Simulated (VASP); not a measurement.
# NaGeO3 (Pmm2) in VASP: further runs

The runs below take NaGeO3 through single point, relaxation of the atoms, with PBEsol.

Program: VASP 6.6.1. These are calculated values, not measurements. Logs are shortened: lines on timing, memory, paths and dates and some standing lists are left out, and cuts for length are marked.

### 1 The cell of the first run

The typed cell holds 5 atoms: a = 3.765 Å, b = 3.765 Å, c = 3.765 Å, α = 90.00°, β = 90.00°, γ = 90.00°.

### 2 Single point, PBEsol

INCAR reads:

```
SYSTEM = NaGeO3
ALGO = Normal
EDIFF = 1E-6
ENCUT = 520
GGA = PS
ISIF = 2
ISMEAR = 0
LASPH = .TRUE.
LCHARG = .TRUE.
LELF = .TRUE.
LREAL = .FALSE.
LVHAR = .TRUE.
LWAVE = .FALSE.
NBANDS = 28
NELM = 80
PREC = Accurate
SIGMA = 0.1
```

KPOINTS reads:

```
k-points
0
G
  4 4 4
  0 0 0
```

POSCAR reads:

```
NaGeO3
1.0
    3.7647630000      0.0000000000      0.0000000000
    0.0000000000      3.7647630000      0.0000000000
    0.0000000000      0.0000000000      3.7647630000
Na Ge O
1 1 3
Direct
   -0.0001935472      0.0000000000      0.0000000000
    0.4999901699      0.5000000000      0.5000000000
    0.4999766394      0.5000000000      0.0000000000
    0.5003238467      0.0000000000      0.5000000000
    0.0000000000      0.5000000000      0.5000000000
```

Potentials or basis: VASP PAW PBE potentials, release 64 (Na_pv, Ge_d, O).

Launch:

```console
cat potpaw_PBE.64/Na_pv/POTCAR potpaw_PBE.64/Ge_d/POTCAR potpaw_PBE.64/O/POTCAR > POTCAR
mpirun -np 1 vasp_std > vasp.out
```

OUTCAR:

```text
SYSTEM = NaGeO3
   EDIFF = 1E-6
   ENCUT = 520
   GGA = PS
   ISIF = 2
   ISMEAR = 0
   LASPH = .TRUE.
   LREAL = .FALSE.
   NELM = 80
   PREC = Accurate

 ion  position               nearest neighbor table
   1  1.000  0.000  0.000-
   2  0.500  0.500  0.500-   5 1.88   3 1.88   3 1.88   4 1.88   4 1.88   5 1.88
   3  0.500  0.500  0.000-   2 1.88   2 1.88
   4  0.500  0.000  0.500-   2 1.88   2 1.88
   5  0.000  0.500  0.500-   2 1.88   2 1.88

  LATTYP: Found a simple cubic cell.
 ALAT       =     3.7647630000

  Lattice vectors:

 A1 = (   3.7647630000,   0.0000000000,   0.0000000000)
 A2 = (   0.0000000000,   3.7647630000,   0.0000000000)
 A3 = (   0.0000000000,   0.0000000000,   3.7647630000)

Analysis of symmetry for initial positions (statically):
=====================================================================
 Subroutine PRICEL returns:
 Original cell was already a primitive cell.

 Routine SETGRP: Setting up the symmetry group for a
 simple cubic supercell.

 Subroutine GETGRP returns: Found  4 space group operations
 (whereof  4 operations were pure point group operations)
 out of a pool of 48 trial point group operations.

The static configuration has the point symmetry C_2v.

Analysis of symmetry for dynamics (positions and initial velocities):
=====================================================================
 Subroutine PRICEL returns:
 Original cell was already a primitive cell.

 Routine SETGRP: Setting up the symmetry group for a
 simple cubic supercell.

 Subroutine GETGRP returns: Found  4 space group operations
 (whereof  4 operations were pure point group operations)
 out of a pool of 48 trial point group operations.

The dynamic configuration has the point symmetry C_2v.

 Subroutine INISYM returns: Found  4 space group operations
 (whereof  4 operations are pure point group operations),
 and found     1 'primitive' translations

----------------------------------------------------------------------------------------

                                     Primitive cell

  volume of cell :      53.3596

  direct lattice vectors                    reciprocal lattice vectors
     3.764763000  0.000000000  0.000000000     0.265620970  0.000000000  0.000000000
     0.000000000  3.764763000  0.000000000     0.000000000  0.265620970  0.000000000
     0.000000000  0.000000000  3.764763000     0.000000000  0.000000000  0.265620970

  length of vectors
     3.764763000  3.764763000  3.764763000     0.265620970  0.265620970  0.265620970

  position of ions in fractional coordinates (direct lattice)
     0.999806453  0.000000000  0.000000000
     0.499990170  0.500000000  0.500000000
     0.499976639  0.500000000  0.000000000
     0.500323847  0.000000000  0.500000000
     0.000000000  0.500000000  0.500000000

  ion indices of the primitive-cell ions
   primitive index   ion index
                 1           1
                 2           2
                 3           3
                 4           4
                 5           5

----------------------------------------------------------------------------------------

 KPOINTS: k-points

Automatic generation of k-mesh.
 Grid dimensions read from file:
 generate k-points for:    4    4    4

 Generating k-lattice:

  Cartesian coordinates                     Fractional coordinates (reciprocal lattice)
     0.066405243  0.000000000  0.000000000     0.250000000  0.000000000  0.000000000
     0.000000000  0.066405243  0.000000000     0.000000000  0.250000000  0.000000000
     0.000000000  0.000000000  0.066405243     0.000000000  0.000000000  0.250000000

  Length of vectors
     0.066405243  0.066405243  0.066405243

  Shift w.r.t. Gamma in fractional coordinates (k-lattice)
     0.000000000  0.000000000  0.000000000

 Subroutine IBZKPT returns following result:
 ===========================================

 Found     27 irreducible k-points:

 Following reciprocal coordinates:
            Coordinates               Weight
  0.000000  0.000000  0.000000      1.000000
  0.250000  0.000000  0.000000      2.000000
  0.000000  0.250000  0.000000      2.000000
  0.000000  0.000000  0.250000      2.000000
  0.500000  0.000000  0.000000      1.000000
  0.000000  0.500000  0.000000      1.000000
[... 16 lines left out ...]
  0.250000  0.250000  0.500000      4.000000
  0.500000  0.500000  0.250000      2.000000
 [... further k-points ...]
   k-points           NKPTS =     27   k-points in BZ     NKDIM =     27   number of bands    NBANDS=     28
   number of dos      NEDOS =    301   number of ions     NIONS =      5
   total plane-waves  NPLWV =  21952
   dimension x,y,z NGX =    28 NGY =   28 NGZ =   28
   dimension x,y,z NGXF=    56 NGYF=   56 NGZF=   56
   ions per type =               1   1   3
   NGX,Y,Z   is equivalent  to a cutoff of  12.36, 12.36, 12.36 a.u.
   NGXF,Y,Z  is equivalent  to a cutoff of  24.73, 24.73, 24.73 a.u.
 SYSTEM =  NaGeO3
   PREC   = accura    normal or accurate (medium, high low for compatibility)
   ISTART =      0    job   : 0-new  1-cont  2-samecut
   ICHARG =      2    charge: 1-file 2-atom 10-const
   ISPIN  =      1    spin polarized calculation?
   LNONCOLLINEAR =      F non collinear calculations
   LSORBIT =      F    spin-orbit coupling
   LASPH  =      T    aspherical Exc in radial PAW
   ENCUT  =  520.0 eV  38.22 Ry    6.18 a.u.   7.00  7.00  7.00*2*pi/ulx,y,z
   NELM   =     80;   NELMIN=  2; NELMDL= -5     # of ELM steps
   EDIFF  = 0.1E-05   stopping-criterion for ELM
   LREAL  =      F    real-space projection
   EDIFFG = 0.1E-04   stopping-criterion for IOM
   NSW    =      0    number of steps for IOM
   IBRION =     -1    ionic relax: 0-MD 1-quasi-New 2-CG
   NFREE  =      0    steps in history (QN), initial steepest desc. (CG)
   ISIF   =      2    stress and relaxation
   ISYM   =      2    0-nonsym 1-usesym 2-fastsym
   POTIM  = 0.5000    time-step for ionic-motion
   TEBEG  =    0.0;   TEEND  =   0.0 temperature during run
   PSTRESS=    0.0 pullay stress
   NELECT =      39.0000    total number of electrons
   NUPDOWN=      -1.0000    fix difference up-down
   EMIN   =  10.00;   EMAX   =-10.00  energy-range for DOS
   EFERMI =   0.00;   METHOD = LEGACY
   ISMEAR =     0;   SIGMA  =   0.10  broadening in eV -4-tet -1-fermi 0-gaus
   EFERMI_NEDOS =   21; number of points for ismear=-14 and -15
   IALGO  =     38    algorithm
   IMIX   =      4    mixing-type and parameters
     AMIX     =   0.40;   BMIX     =  1.00
     AMIX_MAG =   1.60;   BMIX_MAG =  1.00
  volume/ion in A,a.u.               =      10.67        72.02
  Fermi-wavevector in a.u.,A,eV,Ry     =   1.474661  2.786704 29.587552  2.174624
  Thomas-Fermi vector in A             =   2.589405
   LORBIT       =      0    0 simple, 1 ext, 2 COOP (PROOUT), +10 PAW based schemes
   GGA     = PS    functional components
   LHFCALC =     F    Hartree Fock is set to
   AEXX    =    0.0000 exact exchange contribution
   IVDW    =     0    specifies the selected vdW correction
   LEPSILON=     F    determine dielectric tensor
   LRPA    =     F    only Hartree local field effects (RPA)
 non-spin polarized calculation
 Gauss-broadening in eV      SIGMA  =   0.10
  energy-cutoff  :      520.00
  volume of cell :       53.36
 maximum number of plane-waves:      1472
   NGX = 13   NGY = 13   NGZ = 13

 number of electron      38.9999918 magnetization

 Free energy of the ion-electron system (eV)
  ---------------------------------------------------
  ext. energy  EPLUGINS =         0.00000000
  ---------------------------------------------------
  free energy    TOTEN  =       -28.69241831 eV

  energy without entropy =      -28.66757442  energy(sigma->0) =      -28.67999637

 E-fermi :   2.4989     XC(G=0): -11.1122

 val. band max:        2.4869959231   @ k =   0.0000   0.5000   0.2500
 cond. band min:       2.6312942622   @ k =   0.5000   0.2500   0.2500
 fundamental gap:      0.1442983391
 Fermi energy:         2.4989305229

 k-point     1 :       0.0000    0.0000    0.0000
  band No.  band energies     occupation
      1     -21.2053      2.00000
      2     -21.2052      2.00000
      3     -20.8534      2.00000
      4     -20.8534      2.00000
      5     -20.8534      2.00000
      6     -18.2368      2.00000
[... 20 lines left out ...]
     27      16.4119      0.00000
     28      17.5293      0.00000

 k-point     2 :       0.2500    0.0000    0.0000
  band No.  band energies     occupation
      1     -21.2046      2.00000
      2     -21.1506      2.00000
      3     -20.8578      2.00000
      4     -20.8578      2.00000
      5     -20.8533      2.00000
      6     -18.2785      2.00000
[... 20 lines left out ...]
     27      16.6783      0.00000
     28      17.0141      0.00000

 k-point     3 :       0.0000    0.2500    0.0000
  band No.  band energies     occupation
      1     -21.2047      2.00000
      2     -21.1506      2.00000
      3     -20.8578      2.00000
      4     -20.8578      2.00000
      5     -20.8533      2.00000
      6     -18.2785      2.00000
[... 20 lines left out ...]
     27      16.6788      0.00000
     28      17.1097      0.00000

 k-point     4 :       0.0000    0.0000    0.2500
  band No.  band energies     occupation
      1     -21.2047      2.00000
      2     -21.1506      2.00000
      3     -20.8578      2.00000
      4     -20.8578      2.00000
      5     -20.8533      2.00000
      6     -18.2785      2.00000
[... 578 lines left out ...]
     27      15.7745      0.00000
     28      16.3443      0.00000

 k-point    23 :       0.2500    0.2500    0.5000
  band No.  band energies     occupation
      1     -21.1174      2.00000
      2     -21.0571      2.00000
      3     -20.8669      2.00000
      4     -20.8664      2.00000
      5     -20.8620      2.00000
      6     -18.2797      2.00000
[... 20 lines left out ...]
     27      15.7745      0.00000
     28      16.3443      0.00000

 k-point    24 :       0.5000    0.5000    0.2500
  band No.  band energies     occupation
      1     -21.0882      2.00000
      2     -21.0217      2.00000
      3     -20.8714      2.00000
      4     -20.8666      2.00000
      5     -20.8666      2.00000
      6     -18.2649      2.00000
[... 20 lines left out ...]
     27      15.7491      0.00000
     28      16.3721      0.00000

 [... further k-points ...]

------------------------ aborting loop because EDIFF is reached ----------------------------------------

  FORCE on cell =-STRESS in cart. coord.  units (eV):
  Direction    XX          YY          ZZ          XY          YZ          ZX
  --------------------------------------------------------------------------------------
  -------------------------------------------------------------------------------------
  Total       -1.4183376     -1.3957492     -1.4040671      0.0000000      0.0000000      0.0000000
  in kB      -42.5870211    -41.9087825    -42.1585374      0.0000000      0.0000000      0.0000000
  external PRESSURE =     -42.2181137 kB  Pullay stress =       0.0000000 kB

 VOLUME and BASIS-vectors are now :
 -----------------------------------------------------------------------------
  energy-cutoff  :      520.00
  volume of cell :       53.36
      direct lattice vectors                 reciprocal lattice vectors
     3.764763000  0.000000000  0.000000000     0.265620970  0.000000000  0.000000000
     0.000000000  3.764763000  0.000000000     0.000000000  0.265620970  0.000000000
     0.000000000  0.000000000  3.764763000     0.000000000  0.000000000  0.265620970

 POSITION                                       TOTAL-FORCE (eV/Angst)
 -----------------------------------------------------------------------------------
      3.76403      0.00000      0.00000         0.001054      0.000000      0.000000
      1.88234      1.88238      1.88238        -0.000713      0.000000      0.000000
      1.88229      1.88238      0.00000        -0.000154      0.000000      0.000000
      1.88360      0.00000      1.88238        -0.003478      0.000000      0.000000
      0.00000      1.88238      1.88238         0.003292      0.000000      0.000000
 -----------------------------------------------------------------------------------
    total drift:                               -0.000036      0.000000      0.000001

  FREE ENERGIE OF THE ION-ELECTRON SYSTEM (eV)
  ---------------------------------------------------
  free  energy   TOTEN  =       -28.6924183141 eV

  energy  without entropy=      -28.6675744175  energy(sigma->0) =      -28.67999637
```

Run time: 23 s. Hardware: 1 thread of Intel Xeon Platinum 8375C at 2.90GHz (Ice Lake), shared host; peak memory 0.18 GiB.

Results:

| Quantity | Value |
| --- | --- |
| Free energy | -28.6924 eV |
| Pressure | -4.2 GPa |
| Largest force | 0.003 eV/Å |
| Band gap on the k mesh | zero (an odd number of electrons rules out a gap without spin polarisation) |

Forces on the atoms (eV/Å):
```
Na   0.001  0.000  0.000
Ge  -0.001  0.000  0.000
O    0.000  0.000  0.000
O   -0.003  0.000  0.000
O    0.003  0.000  0.000
```

Levels at points of the mesh, in eV from the Fermi level:
| k point | band 16 | band 17 | band 18 | band 19 | band 20 | band 21 | band 22 | band 23 | band 24 | band 25 |
| --- | --- | --- | --- | --- | --- | --- | --- | --- | --- | --- |
| (0.00, 0.00, 0.00) | -0.64 | -0.64 | -0.55 | -0.55 | -0.55 | 1.23 | 6.52 | 12.35 | 12.35 | 13.91 |
| (0.50, 0.00, 0.00) | -1.34 | -1.34 | -1.08 | -0.58 | -0.58 | 5.68 | 9.56 | 10.13 | 11.68 | 14.05 |
| (0.00, 0.50, 0.00) | -1.34 | -1.34 | -1.08 | -0.58 | -0.58 | 5.68 | 9.56 | 10.13 | 11.68 | 14.05 |
| (0.00, 0.00, 0.50) | -1.34 | -1.34 | -1.08 | -0.58 | -0.58 | 5.68 | 9.56 | 10.13 | 11.68 | 14.05 |
| (0.50, 0.50, 0.00) | -1.75 | -1.32 | -1.32 | -1.26 | 0.56 | 8.36 | 9.77 | 9.77 | 10.83 | 12.70 |
| (0.00, 0.50, 0.50) | -1.75 | -1.32 | -1.32 | -1.26 | 0.56 | 8.36 | 9.77 | 9.77 | 10.83 | 12.70 |
| (0.50, 0.00, 0.50) | -1.75 | -1.32 | -1.32 | -1.26 | 0.56 | 8.36 | 9.77 | 9.77 | 10.83 | 12.70 |
| (0.50, 0.50, 0.50) | -1.24 | -1.24 | 0.58 | 0.58 | 0.58 | 8.37 | 8.37 | 8.37 | 8.97 | 10.81 |

Caveat: the k points lie up to 0.42 Å⁻¹ apart, too coarse for converged energies and pressures of a metal; the PAW data sets were made with another functional, which shifts forces and pressure a little; an odd number of electrons without spin polarisation forces a metal; a magnetic or distorted state may lie lower.

(Part 1 of 2 ends here.)
